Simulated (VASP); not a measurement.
# LaTe (P4/mmm) in VASP: single point with PBEsol

Aim: the single point of LaTe with PBEsol.

Program: VASP 6.6.1. These are calculated values, not measurements. Logs are shortened: lines on timing, memory, paths and dates and some standing lists are left out, and cuts for length are marked.

### Step 1. The cell of the first run

Symmetry: P4/mmm, No. 123, tetragonal system. The conventional cell has a = 4.067 Å, b = 4.067 Å, c = 3.686 Å, α = 90.00°, β = 90.00°, γ = 90.00°. Within 4.5 Å of La (site symmetry 4/mmm) lie 8 Te at 3.42 Å and 6 La at 3.69 to 4.07 Å. Within 4.5 Å of Te (site symmetry 4/mmm) lie 8 La at 3.42 Å and 6 Te at 3.69 to 4.07 Å.

### Step 2. Single point, PBEsol

INCAR reads:

```
SYSTEM = LaTe
  ALGO = Normal
  EDIFF = 1E-6
  ENCUT = 500
  GGA = PS
  GGA_COMPAT = .False.
  ISIF = 2
  ISMEAR = 1
  LASPH = .True.
  LCHARG = .False.
  LMAXMIX = 6
  LREAL = .False.
  LWAVE = .False.
  NBANDS = 16
  NELM = 200
  PREC = Accurate
  SIGMA = 0.05
```

KPOINTS reads:

```
k-points
0
Gamma
  9 9 9
  0 0 0
```

POSCAR reads:

```
LaTe
1.0
    4.0672930000      0.0000000000      0.0000000000
    0.0000000000      4.0672930000      0.0000000000
    0.0000000000      0.0000000000      3.6862445369
La Te
1 1
Direct
    0.0000000000      0.0000000000      0.0000000000
    0.5000000000      0.5000000000      0.5000000000
```

Potentials or basis: VASP PAW PBE potentials, release 64 (La, Te).

Launch:

```
cat potpaw_PBE.64/La/POTCAR potpaw_PBE.64/Te/POTCAR > POTCAR
mpirun -np 1 vasp_std > vasp.out
```

OUTCAR:

```text
SYSTEM = LaTe
   EDIFF = 1E-6
   ENCUT = 500
   GGA = PS
   ISIF = 2
   ISMEAR = 1
   LASPH = .True.
   LREAL = .False.
   NELM = 200
   PREC = Accurate

 ion  position               nearest neighbor table
   1  0.000  0.000  0.000-   2 3.42   2 3.42   2 3.42   2 3.42   2 3.42   2 3.42   2 3.42   2 3.42

   2  0.500  0.500  0.500-   1 3.42   1 3.42   1 3.42   1 3.42   1 3.42   1 3.42   1 3.42   1 3.42

  LATTYP: Found a simple tetragonal cell.
 ALAT       =     4.0672930000
 C/A-ratio  =     0.9063139874

  Lattice vectors:

 A1 = (   4.0672930000,   0.0000000000,   0.0000000000)
 A2 = (   0.0000000000,   4.0672930000,   0.0000000000)
 A3 = (   0.0000000000,   0.0000000000,   3.6862445369)

Analysis of symmetry for initial positions (statically):
=====================================================================
 Subroutine PRICEL returns:
 Original cell was already a primitive cell.

 Routine SETGRP: Setting up the symmetry group for a
 simple tetragonal supercell.

 Subroutine GETGRP returns: Found 16 space group operations
 (whereof 16 operations were pure point group operations)
 out of a pool of 16 trial point group operations.

The static configuration has the point symmetry D_4h.

Analysis of symmetry for dynamics (positions and initial velocities):
=====================================================================
 Subroutine PRICEL returns:
 Original cell was already a primitive cell.

 Routine SETGRP: Setting up the symmetry group for a
 simple tetragonal supercell.

 Subroutine GETGRP returns: Found 16 space group operations
 (whereof 16 operations were pure point group operations)
 out of a pool of 16 trial point group operations.

The dynamic configuration has the point symmetry D_4h.

 Subroutine INISYM returns: Found 16 space group operations
 (whereof 16 operations are pure point group operations),
 and found     1 'primitive' translations

----------------------------------------------------------------------------------------

                                     Primitive cell

  volume of cell :      60.9811

  direct lattice vectors                    reciprocal lattice vectors
     4.067293000  0.000000000  0.000000000     0.245863772  0.000000000  0.000000000
     0.000000000  4.067293000  0.000000000     0.000000000  0.245863772  0.000000000
     0.000000000  0.000000000  3.686244537     0.000000000  0.000000000  0.271278801

  length of vectors
     4.067293000  4.067293000  3.686244537     0.245863772  0.245863772  0.271278801

  position of ions in fractional coordinates (direct lattice)
     0.000000000  0.000000000  0.000000000
     0.500000000  0.500000000  0.500000000

  ion indices of the primitive-cell ions
   primitive index   ion index
                 1           1
                 2           2

----------------------------------------------------------------------------------------

 KPOINTS: k-points

Automatic generation of k-mesh.
 Grid dimensions read from file:
 generate k-points for:    9    9    9

 Generating k-lattice:

  Cartesian coordinates                     Fractional coordinates (reciprocal lattice)
     0.027318197  0.000000000  0.000000000     0.111111111  0.000000000  0.000000000
     0.000000000  0.027318197  0.000000000     0.000000000  0.111111111  0.000000000
     0.000000000  0.000000000  0.030142089     0.000000000  0.000000000  0.111111111

  Length of vectors
     0.027318197  0.027318197  0.030142089

  Shift w.r.t. Gamma in fractional coordinates (k-lattice)
     0.000000000  0.000000000  0.000000000

 Subroutine IBZKPT returns following result:
 ===========================================

 Found     75 irreducible k-points:

 Following reciprocal coordinates:
            Coordinates               Weight
  0.000000  0.000000  0.000000      1.000000
  0.111111  0.000000  0.000000      4.000000
  0.222222  0.000000  0.000000      4.000000
  0.333333  0.000000  0.000000      4.000000
  0.444444  0.000000  0.000000      4.000000
  0.111111  0.111111  0.000000      4.000000
[... 16 lines left out ...]
  0.333333  0.111111  0.111111     16.000000
  0.444444  0.111111  0.111111     16.000000
 [... further k-points ...]
   k-points           NKPTS =     75   k-points in BZ     NKDIM =     75   number of bands    NBANDS=     16
   number of dos      NEDOS =    301   number of ions     NIONS =      2
   total plane-waves  NPLWV =  25200
   dimension x,y,z NGX =    30 NGY =   30 NGZ =   28
   dimension x,y,z NGXF=    60 NGYF=   60 NGZF=   56
   ions per type =               1   1
   NGX,Y,Z   is equivalent  to a cutoff of  12.26, 12.26, 12.63 a.u.
   NGXF,Y,Z  is equivalent  to a cutoff of  24.52, 24.52, 25.26 a.u.
 SYSTEM =  LaTe
   PREC   = accura    normal or accurate (medium, high low for compatibility)
   ISTART =      0    job   : 0-new  1-cont  2-samecut
   ICHARG =      2    charge: 1-file 2-atom 10-const
   ISPIN  =      1    spin polarized calculation?
   LNONCOLLINEAR =      F non collinear calculations
   LSORBIT =      F    spin-orbit coupling
   LASPH  =      T    aspherical Exc in radial PAW
   ENCUT  =  500.0 eV  36.75 Ry    6.06 a.u.   7.42  7.42  6.72*2*pi/ulx,y,z
   NELM   =    200;   NELMIN=  2; NELMDL= -5     # of ELM steps
   EDIFF  = 0.1E-05   stopping-criterion for ELM
   LREAL  =      F    real-space projection
   EDIFFG = 0.1E-04   stopping-criterion for IOM
   NSW    =      0    number of steps for IOM
   IBRION =     -1    ionic relax: 0-MD 1-quasi-New 2-CG
   NFREE  =      0    steps in history (QN), initial steepest desc. (CG)
   ISIF   =      2    stress and relaxation
   ISYM   =      2    0-nonsym 1-usesym 2-fastsym
   POTIM  = 0.5000    time-step for ionic-motion
   TEBEG  =    0.0;   TEEND  =   0.0 temperature during run
   PSTRESS=    0.0 pullay stress
   NELECT =      17.0000    total number of electrons
   NUPDOWN=      -1.0000    fix difference up-down
   EMIN   =  10.00;   EMAX   =-10.00  energy-range for DOS
   EFERMI =   0.00;   METHOD = LEGACY
   ISMEAR =     1;   SIGMA  =   0.05  broadening in eV -4-tet -1-fermi 0-gaus
   EFERMI_NEDOS =   21; number of points for ismear=-14 and -15
   IALGO  =     38    algorithm
   IMIX   =      4    mixing-type and parameters
     AMIX     =   0.40;   BMIX     =  1.00
     AMIX_MAG =   1.60;   BMIX_MAG =  1.00
  volume/ion in A,a.u.               =      30.49       205.76
  Fermi-wavevector in a.u.,A,eV,Ry     =   1.069447  2.020963 15.561226  1.143718
  Thomas-Fermi vector in A             =   2.205127
   LORBIT       =      0    0 simple, 1 ext, 2 COOP (PROOUT), +10 PAW based schemes
   GGA     = PS    functional components
   LHFCALC =     F    Hartree Fock is set to
   AEXX    =    0.0000 exact exchange contribution
   IVDW    =     0    specifies the selected vdW correction
   LEPSILON=     F    determine dielectric tensor
   LRPA    =     F    only Hartree local field effects (RPA)
 non-spin polarized calculation
 Methfessel and Paxton  Order N= 1 SIGMA  =   0.05
  energy-cutoff  :      500.00
  volume of cell :       60.98
 maximum number of plane-waves:      1566
 NGX is ok and might be reduce to    30
   NGX = 15   NGY = 15   NGZ = 13

 number of electron      17.0000000 magnetization

 Free energy of the ion-electron system (eV)
  ---------------------------------------------------
  ext. energy  EPLUGINS =         0.00000000
  ---------------------------------------------------
  free energy    TOTEN  =       -11.77455028 eV

  energy without entropy =      -11.77425826  energy(sigma->0) =      -11.77445294

 E-fermi :   8.9447     XC(G=0): -10.1567

 val. band max:        8.9204384939   @ k =   0.3333   0.3333   0.1111
 cond. band min:       8.9474509009   @ k =   0.4444   0.0000   0.3333
 fundamental gap:      0.0270124070
 Fermi energy:         8.9447388616

 k-point     1 :       0.0000    0.0000    0.0000
  band No.  band energies     occupation
      1     -24.2377      2.00000
      2      -7.8401      2.00000
      3      -7.8401      2.00000
      4      -7.4836      2.00000
      5      -3.2847      2.00000
      6       7.1548      2.00000
[... 8 lines left out ...]
     15      10.9849      0.00000
     16      10.9849      0.00000

 k-point     2 :       0.1111    0.0000    0.0000
  band No.  band energies     occupation
      1     -24.2344      2.00000
      2      -7.9173      2.00000
      3      -7.8330      2.00000
      4      -7.4782      2.00000
      5      -3.1676      2.00000
      6       6.3191      2.00000
[... 8 lines left out ...]
     15      10.8607      0.00000
     16      10.9519      0.00000

 k-point     3 :       0.2222    0.0000    0.0000
  band No.  band energies     occupation
      1     -24.2258      2.00000
      2      -8.1009      2.00000
      3      -7.8149      2.00000
      4      -7.4644      2.00000
      5      -2.8689      2.00000
      6       5.1936      2.00000
[... 8 lines left out ...]
     15      10.7646      0.00000
     16      10.9339      0.00000

 k-point     4 :       0.3333    0.0000    0.0000
  band No.  band energies     occupation
      1     -24.2161      2.00000
      2      -8.2929      2.00000
      3      -7.7941      2.00000
      4      -7.4486      2.00000
      5      -2.5148      2.00000
      6       4.2404      2.00000
[... 8 lines left out ...]
     15      10.7352      0.00000
     16      10.8560      0.00000
[... 324 lines left out ...]
 k-point    22 :       0.2222    0.1111    0.1111
  band No.  band energies     occupation
      1     -24.2132      2.00000
      2      -8.0695      2.00000
      3      -7.8640      2.00000
      4      -7.5831      2.00000
      5      -2.7230      2.00000
      6       5.2992      2.00000
[... 8 lines left out ...]
     15      10.7552      0.00000
     16      10.8951      0.00000

 k-point    23 :       0.3333    0.1111    0.1111
  band No.  band energies     occupation
      1     -24.2036      2.00000
      2      -8.2477      2.00000
      3      -7.8398      2.00000
      4      -7.5621      2.00000
      5      -2.4613      2.00000
      6       4.4772      2.00000
[... 8 lines left out ...]
     15      10.7233      0.00000
     16      10.8323      0.00000

 k-point    24 :       0.4444    0.1111    0.1111
  band No.  band energies     occupation
      1     -24.1973      2.00000
      2      -8.3578      2.00000
      3      -7.8235      2.00000
      4      -7.5486      2.00000
      5      -2.2843      2.00000
      6       4.0092      2.00000
[... 8 lines left out ...]
     15      10.7124      0.00000
     16      10.8062      0.00000

 [... further k-points ...]
[... 5 lines left out ...]
  --------------------------------------------------------------------------------------
  -------------------------------------------------------------------------------------
  Total       -1.9550842     -1.9550842      0.9897381      0.0000000      0.0000000     -0.0000000
  in kB      -51.3666192    -51.3666192     26.0037385      0.0000000      0.0000000     -0.0000000
  external PRESSURE =     -25.5765000 kB  Pullay stress =       0.0000000 kB

 VOLUME and BASIS-vectors are now :
 -----------------------------------------------------------------------------
  energy-cutoff  :      500.00
  volume of cell :       60.98
      direct lattice vectors                 reciprocal lattice vectors
     4.067293000  0.000000000  0.000000000     0.245863772  0.000000000  0.000000000
     0.000000000  4.067293000  0.000000000     0.000000000  0.245863772  0.000000000
     0.000000000  0.000000000  3.686244537     0.000000000  0.000000000  0.271278801

 POSITION                                       TOTAL-FORCE (eV/Angst)
 -----------------------------------------------------------------------------------
      0.00000      0.00000      0.00000         0.000000      0.000000      0.000000
      2.03365      2.03365      1.84312         0.000000      0.000000      0.000000
 -----------------------------------------------------------------------------------
    total drift:                                0.000000     -0.000000     -0.000000

  FREE ENERGIE OF THE ION-ELECTRON SYSTEM (eV)
  ---------------------------------------------------
  free  energy   TOTEN  =       -11.7745502756 eV

  energy  without entropy=      -11.7742582641  energy(sigma->0) =      -11.77445294
```

Run time: 74 s. Hardware: 1 thread of Intel Xeon 8481C, shared host; peak memory 0.24 GiB.

What came out:

```yaml
Free_energy: -11.7746 eV
Pressure: -2.6 GPa
Band_gap_on_the_k_mesh: zero (an odd number of electrons rules out a gap without spin polarisation)
```

Caveat: the stress differs along the axes, from -5 to 3 GPa; the PAW data sets were made with another functional, which shifts forces and pressure a little; spin-orbit coupling is left out, which moves the levels of the heavy elements; an odd number of electrons without spin polarisation forces a metal; a magnetic or distorted state may lie lower.

The gap in the log of VASP goes by the Fermi energy; the results here count the filled bands.